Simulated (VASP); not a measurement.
# NiS2 (Pa-3) in VASP: single point with PBEsol+D3(BJ)+U

Aim: the single point of NiS2 with PBEsol+D3(BJ)+U.

All numbers are computed with VASP 6.6.1; they aren't measurements. Logs are shortened: lines on timing, memory, paths and dates and some standing lists are left out, and cuts for length are marked.

### 1 The cell of the first run

It takes space group Pa-3 (No. 205, cubic). The conventional cell has a = 5.599 Å, b = 5.599 Å, c = 5.599 Å, α = 90.00°, β = 90.00°, γ = 90.00°. Ni (site symmetry -3) has 6 S at 2.36 Å within 3.1 Å. Within 2.7 Å of S (site symmetry 3) lie 1 S at 2.06 Å and 3 Ni at 2.36 Å.

### 2 Single point, PBEsol+D3(BJ)+U, collinear spin, ferromagnetic start

INCAR

```
PREC = Accurate
ENCUT = 600
EDIFF = 1E-6
ISMEAR = 0
SIGMA = 0.1
LREAL = F
LASPH = T
NELM = 200
ALGO = Normal
ISIF = 2
LWAVE = F
LCHARG = F
ISPIN = 2
MAGMOM = 1.58 1.58 1.58 1.58 0.17 0.17 0.17 0.17 0.17 0.17 0.17 0.17
LORBIT = 11
LMAXMIX = 4
LDAU = T
LDAUTYPE = 2
LDAUL = 2 -1
LDAUU = 6.2 0
LDAUJ = 0 0
LDAUPRINT = 1
GGA = PS
IVDW = 12
NBANDS = 60
GGA_COMPAT = F
KPAR = 4
```

KPOINTS

```
regular mesh
0
Gamma
  6 6 6
```

POSCAR

```
NiS2
1.0
    5.5987303321      0.0000000000      0.0000000000
    0.0000000000      5.5987303321      0.0000000000
    0.0000000000      0.0000000000      5.5987303321
Ni S
4 8
Direct
    0.0000000000      0.0000000000      0.0000000000
    0.5000000000      0.0000000000      0.5000000000
    0.5000000000      0.5000000000      0.0000000000
    0.0000000000      0.5000000000      0.5000000000
    0.3936758108      0.3936758108      0.3936758108
    0.1063241892      0.6063241892      0.8936758108
    0.8936758108      0.1063241892      0.6063241892
    0.6063241892      0.8936758108      0.1063241892
    0.6063241892      0.6063241892      0.6063241892
    0.8936758108      0.3936758108      0.1063241892
    0.1063241892      0.8936758108      0.3936758108
    0.3936758108      0.1063241892      0.8936758108
```

Potentials or basis: VASP PAW PBE potentials, release 64 (Ni, S).

Run with:

```
cat potpaw_PBE.64/Ni/POTCAR potpaw_PBE.64/S/POTCAR > POTCAR
mpirun -np 4 vasp_std > vasp.out
```

OUTCAR:

```text
PREC = Accurate
   ENCUT = 600
   EDIFF = 1E-6
   ISMEAR = 0
   LREAL = F
   LASPH = T
   NELM = 200
   ISIF = 2
   ISPIN = 2
   LORBIT = 11
   GGA = PS
   IVDW = 12
 IVDW          = 12

 ion  position               nearest neighbor table
   1  0.000  0.000  0.000-   6 2.36   7 2.36   8 2.36  10 2.36  11 2.36  12 2.36
   2  0.500  0.000  0.500-   5 2.36   7 2.36   8 2.36   9 2.36  11 2.36  12 2.36
   3  0.500  0.500  0.000-   5 2.36   6 2.36   8 2.36   9 2.36  10 2.36  12 2.36
   4  0.000  0.500  0.500-   5 2.36   6 2.36   7 2.36   9 2.36  10 2.36  11 2.36
   5  0.394  0.394  0.394-   9 2.06   3 2.36   4 2.36   2 2.36
   6  0.106  0.606  0.894-  10 2.06   3 2.36   4 2.36   1 2.36
   7  0.894  0.106  0.606-  11 2.06   2 2.36   4 2.36   1 2.36
   8  0.606  0.894  0.106-  12 2.06   2 2.36   3 2.36   1 2.36
   9  0.606  0.606  0.606-   5 2.06   3 2.36   4 2.36   2 2.36
  10  0.894  0.394  0.106-   6 2.06   3 2.36   4 2.36   1 2.36
  11  0.106  0.894  0.394-   7 2.06   2 2.36   4 2.36   1 2.36
  12  0.394  0.106  0.894-   8 2.06   2 2.36   3 2.36   1 2.36

  LATTYP: Found a simple cubic cell.
 ALAT       =     5.5987303321

  Lattice vectors:

 A1 = (   5.5987303321,   0.0000000000,   0.0000000000)
 A2 = (   0.0000000000,   5.5987303321,   0.0000000000)
 A3 = (   0.0000000000,   0.0000000000,   5.5987303321)

Analysis of symmetry for initial positions (statically):
=====================================================================
 Subroutine PRICEL returns:
 Original cell was already a primitive cell.

 Routine SETGRP: Setting up the symmetry group for a
 simple cubic supercell.

 Subroutine GETGRP returns: Found 24 space group operations
 (whereof  6 operations were pure point group operations)
 out of a pool of 48 trial point group operations.

The static configuration has the point symmetry S_6 .
 The point group associated with its full space group is T_h .

Analysis of symmetry for dynamics (positions and initial velocities):
=====================================================================
 Subroutine PRICEL returns:
 Original cell was already a primitive cell.

 Routine SETGRP: Setting up the symmetry group for a
 simple cubic supercell.

 Subroutine GETGRP returns: Found 24 space group operations
 (whereof  6 operations were pure point group operations)
 out of a pool of 48 trial point group operations.

The dynamic configuration has the point symmetry S_6 .
 The point group associated with its full space group is T_h .

Analysis of structural, dynamic, and magnetic symmetry:
=====================================================================
 Subroutine PRICEL returns:
 Original cell was already a primitive cell.

 Routine SETGRP: Setting up the symmetry group for a
 simple cubic supercell.

 Subroutine GETGRP returns: Found 24 space group operations
 (whereof  6 operations were pure point group operations)
 out of a pool of 48 trial point group operations.

The overall configuration has the point symmetry S_6 .
 The point group associated with its full space group is T_h .

 Subroutine INISYM returns: Found 24 space group operations
 (whereof  6 operations are pure point group operations),
 and found     1 'primitive' translations

----------------------------------------------------------------------------------------

                                     Primitive cell

  volume of cell :     175.4966

  direct lattice vectors                    reciprocal lattice vectors
     5.598730332  0.000000000  0.000000000     0.178611925  0.000000000  0.000000000
     0.000000000  5.598730332  0.000000000     0.000000000  0.178611925  0.000000000
     0.000000000  0.000000000  5.598730332     0.000000000  0.000000000  0.178611925

  length of vectors
[... 135 lines left out ...]
   LRPA    =     F    only Hartree local field effects (RPA)
 spin polarized calculation
 Gauss-broadening in eV      SIGMA  =   0.10
  energy-cutoff  :      600.00
  volume of cell :      175.50
 maximum number of plane-waves:      5904
 NGX is ok and might be reduce to    48
   NGX = 23   NGY = 23   NGZ = 23

atom =   1  type =  1  l = 2

 onsite density matrix

spin component  1
[... 116 lines left out ...]
  o =  0.2863  v =  0.0000  0.0000  0.0000  0.0000  0.0000 -0.0661 -0.3711 -0.8158 -0.4372 -0.0356      0.0000  0.0000  0.0000  0.0000  0.0000  0.0000  0.0000  0.0000  0.0000  0.0000
  o =  0.2863  v =  0.0000  0.0000  0.0000  0.0000  0.0000  0.4667 -0.2906  0.0356  0.1761 -0.8158      0.0000  0.0000  0.0000  0.0000  0.0000  0.0000  0.0000  0.0000  0.0000  0.0000
  o =  0.9491  v =  0.0000  0.0000  0.0000  0.0000  0.0000  0.3007  0.3650 -0.5542  0.6657  0.1614      0.0000  0.0000  0.0000  0.0000  0.0000  0.0000  0.0000  0.0000  0.0000  0.0000
  o =  0.9491  v =  0.0000  0.0000  0.0000  0.0000  0.0000  0.5951 -0.5579  0.1614  0.0372  0.5542      0.0000  0.0000  0.0000  0.0000  0.0000  0.0000  0.0000  0.0000  0.0000  0.0000
  o =  0.9542  v =  0.0000  0.0000  0.0000  0.0000  0.0000  0.5774  0.5774 -0.0000 -0.5774 -0.0000      0.0000  0.0000  0.0000  0.0000  0.0000  0.0000  0.0000  0.0000  0.0000  0.0000
  o =  0.9615  v =  0.6337 -0.1359 -0.2223  0.4978  0.5317  0.0000  0.0000  0.0000  0.0000  0.0000      0.0000  0.0000  0.0000  0.0000  0.0000  0.0000  0.0000  0.0000  0.0000  0.0000
  o =  0.9615  v =  0.2090 -0.6533  0.5317 -0.4443  0.2223  0.0000  0.0000  0.0000  0.0000  0.0000      0.0000  0.0000  0.0000  0.0000  0.0000  0.0000  0.0000  0.0000  0.0000  0.0000
  o =  0.9702  v =  0.5774  0.5774 -0.0000 -0.5774 -0.0000  0.0000  0.0000  0.0000  0.0000  0.0000      0.0000  0.0000  0.0000  0.0000  0.0000  0.0000  0.0000  0.0000  0.0000  0.0000
  o =  1.0242  v = -0.1650  0.4642  0.7408  0.2991  0.3450  0.0000  0.0000  0.0000  0.0000  0.0000      0.0000  0.0000  0.0000  0.0000  0.0000  0.0000  0.0000  0.0000  0.0000  0.0000
  o =  1.0242  v = -0.4407  0.0774 -0.3450 -0.3633  0.7408  0.0000  0.0000  0.0000  0.0000  0.0000      0.0000  0.0000  0.0000  0.0000  0.0000  0.0000  0.0000  0.0000  0.0000  0.0000

 number of electron      87.9999956 magnetization       7.9960260

 Free energy of the ion-electron system (eV)
  ---------------------------------------------------
  ext. energy  EPLUGINS =         0.00000000
  ---------------------------------------------------
  free energy    TOTEN  =       -52.21940935 eV

  energy without entropy =      -52.21875779  energy(sigma->0) =      -52.21908357

 E-fermi :   8.6202     XC(G=0): -11.4487

 val. band max:        8.5271959386   @ k =   0.0000   0.0000   0.0000
 cond. band min:       8.7709600270   @ k =   0.0000   0.0000   0.0000
 fundamental gap:      0.2437640884
 Fermi energy:         8.6201747065

 spin component 1

 k-point     1 :       0.0000    0.0000    0.0000
  band No.  band energies     occupation
      1      -9.0588      1.00000
      2      -7.5839      1.00000
      3      -7.5839      1.00000
      4      -7.5839      1.00000
      5      -4.2136      1.00000
      6      -4.2136      1.00000
[... 1405 lines left out ...]
     55      13.4872      0.00000
     56      13.4872      0.00000
 Fermi energy:         8.6201747065

 spin component 2

 k-point     1 :       0.0000    0.0000    0.0000
  band No.  band energies     occupation
      1      -8.8311      1.00000
      2      -7.2150      1.00000
      3      -7.2150      1.00000
      4      -7.2150      1.00000
      5      -3.9649      1.00000
      6      -3.9649      1.00000
[... 1405 lines left out ...]
     55      13.8574      0.00000
     56      13.8574      0.00000
 [bands above 56 left out]

------------------------ aborting loop because EDIFF is reached ----------------------------------------

 Edisp (eV)   -3.92648

 E8    (eV) :    -2.3610

  FORCE on cell =-STRESS in cart. coord.  units (eV):
  Direction    XX          YY          ZZ          XY          YZ          ZX
  --------------------------------------------------------------------------------------
  -------------------------------------------------------------------------------------
  Total      -0.20480    -0.20480    -0.20480    -0.00000     0.00000    -0.00000
  in kB      -1.86968    -1.86968    -1.86968    -0.00000     0.00000    -0.00000
  external pressure =       -1.87 kB  Pullay stress =        0.00 kB

 VOLUME and BASIS-vectors are now :
 -----------------------------------------------------------------------------
  energy-cutoff  :      600.00
  volume of cell :      175.50
      direct lattice vectors                 reciprocal lattice vectors
     5.598730332  0.000000000  0.000000000     0.178611925  0.000000000  0.000000000
     0.000000000  5.598730332  0.000000000     0.000000000  0.178611925  0.000000000
     0.000000000  0.000000000  5.598730332     0.000000000  0.000000000  0.178611925

 POSITION                                       TOTAL-FORCE (eV/Angst)
 -----------------------------------------------------------------------------------
      0.00000      0.00000      0.00000         0.000000     -0.000000     -0.000000
      2.79937      0.00000      2.79937         0.000000     -0.000000     -0.000000
      2.79937      2.79937      0.00000         0.000000     -0.000000     -0.000000
      0.00000      2.79937      2.79937         0.000000     -0.000000     -0.000000
      2.20408      2.20408      2.20408        -0.028141     -0.028141     -0.028141
      0.59528      3.39465      5.00345         0.028141      0.028141     -0.028141
      5.00345      0.59528      3.39465        -0.028141      0.028141      0.028141
      3.39465      5.00345      0.59528         0.028141     -0.028141      0.028141
      3.39465      3.39465      3.39465         0.028141      0.028141      0.028141
      5.00345      2.20408      0.59528        -0.028141     -0.028141      0.028141
      0.59528      5.00345      2.20408         0.028141     -0.028141     -0.028141
      2.20408      0.59528      5.00345        -0.028141      0.028141     -0.028141
 -----------------------------------------------------------------------------------
    total drift:                               -0.000000      0.000000      0.000000

  FREE ENERGIE OF THE ION-ELECTRON SYSTEM (eV)
  ---------------------------------------------------
  free  energy   TOTEN  =       -56.1458893152 eV

  energy  without entropy=      -56.1452377513  energy(sigma->0) =      -56.14556353

 total charge

# of ion       s       p       d       tot
------------------------------------------
    1        0.415   0.514   8.336   9.266
    2        0.415   0.514   8.336   9.266
    3        0.415   0.514   8.336   9.266
    4        0.415   0.514   8.336   9.266
    5        1.337   2.344   0.000   3.681
    6        1.337   2.344   0.000   3.681
    7        1.337   2.344   0.000   3.681
    8        1.337   2.344   0.000   3.681
    9        1.337   2.344   0.000   3.681
   10        1.337   2.344   0.000   3.681
   11        1.337   2.344   0.000   3.681
   12        1.337   2.344   0.000   3.681
--------------------------------------------------
tot         12.356  20.808  33.346  66.510

 magnetization (x)

# of ion       s       p       d       tot
------------------------------------------
    1        0.006   0.008   1.515   1.528
    2        0.006   0.008   1.515   1.528
    3        0.006   0.008   1.515   1.528
    4        0.006   0.008   1.515   1.528
    5        0.021   0.137   0.000   0.158
    6        0.021   0.137   0.000   0.158
    7        0.021   0.137   0.000   0.158
    8        0.021   0.137   0.000   0.158
    9        0.021   0.137   0.000   0.158
   10        0.021   0.137   0.000   0.158
   11        0.021   0.137   0.000   0.158
   12        0.021   0.137   0.000   0.158
--------------------------------------------------
tot          0.196   1.125   6.059   7.381
```

Wall time 5.2 min (4 MPI ranks of Intel Xeon Platinum 8259CL at 2.50GHz (Skylake/Cascade Lake), shared host); peak memory 0.67 GiB.

Results:

| Item | Value |
| --- | --- |
| Free energy | -56.1459 eV |
| Pressure | -0.2 GPa |
| Largest force | 0.049 eV/Å |
| Band gap on the k mesh | 0.24 eV |
| Net moment | 8.00 μB per cell |
| Site moments | Ni +1.53; S +0.16 μB |
| Valence electrons inside the program's atomic spheres | Ni 9.27; S 3.68 |
| Dispersion energy per atom | -0.327 eV |

Forces on the atoms (eV/Å):
```
Ni   0.000  0.000  0.000
Ni   0.000  0.000  0.000
Ni   0.000  0.000  0.000
Ni   0.000  0.000  0.000
S   -0.028 -0.028 -0.028
S    0.028  0.028 -0.028
S   -0.028  0.028  0.028
S    0.028 -0.028  0.028
S    0.028  0.028  0.028
S   -0.028 -0.028  0.028
S    0.028 -0.028 -0.028
S   -0.028  0.028 -0.028
```

Eigenvalues of the final occupation matrices:
| site | spin | trace | eigenvalues |
| --- | --- | --- | --- |
| site 1 d | 1 | 4.94 | 0.96 0.96 0.97 1.02 1.02 |
| site 1 d | 2 | 3.42 | 0.29 0.29 0.95 0.95 0.95 |
| site 2 d | 1 | 4.94 | 0.96 0.96 0.97 1.02 1.02 |
| site 2 d | 2 | 3.42 | 0.29 0.29 0.95 0.95 0.95 |
| site 3 d | 1 | 4.94 | 0.96 0.96 0.97 1.02 1.02 |
| site 3 d | 2 | 3.42 | 0.29 0.29 0.95 0.95 0.95 |
| site 4 d | 1 | 4.94 | 0.96 0.96 0.97 1.02 1.02 |
| site 4 d | 2 | 3.42 | 0.29 0.29 0.95 0.95 0.95 |

Caveat: the PAW data sets were made with another functional, which shifts forces and pressure a little. The state reached can hang on the start; a lower one may exist.
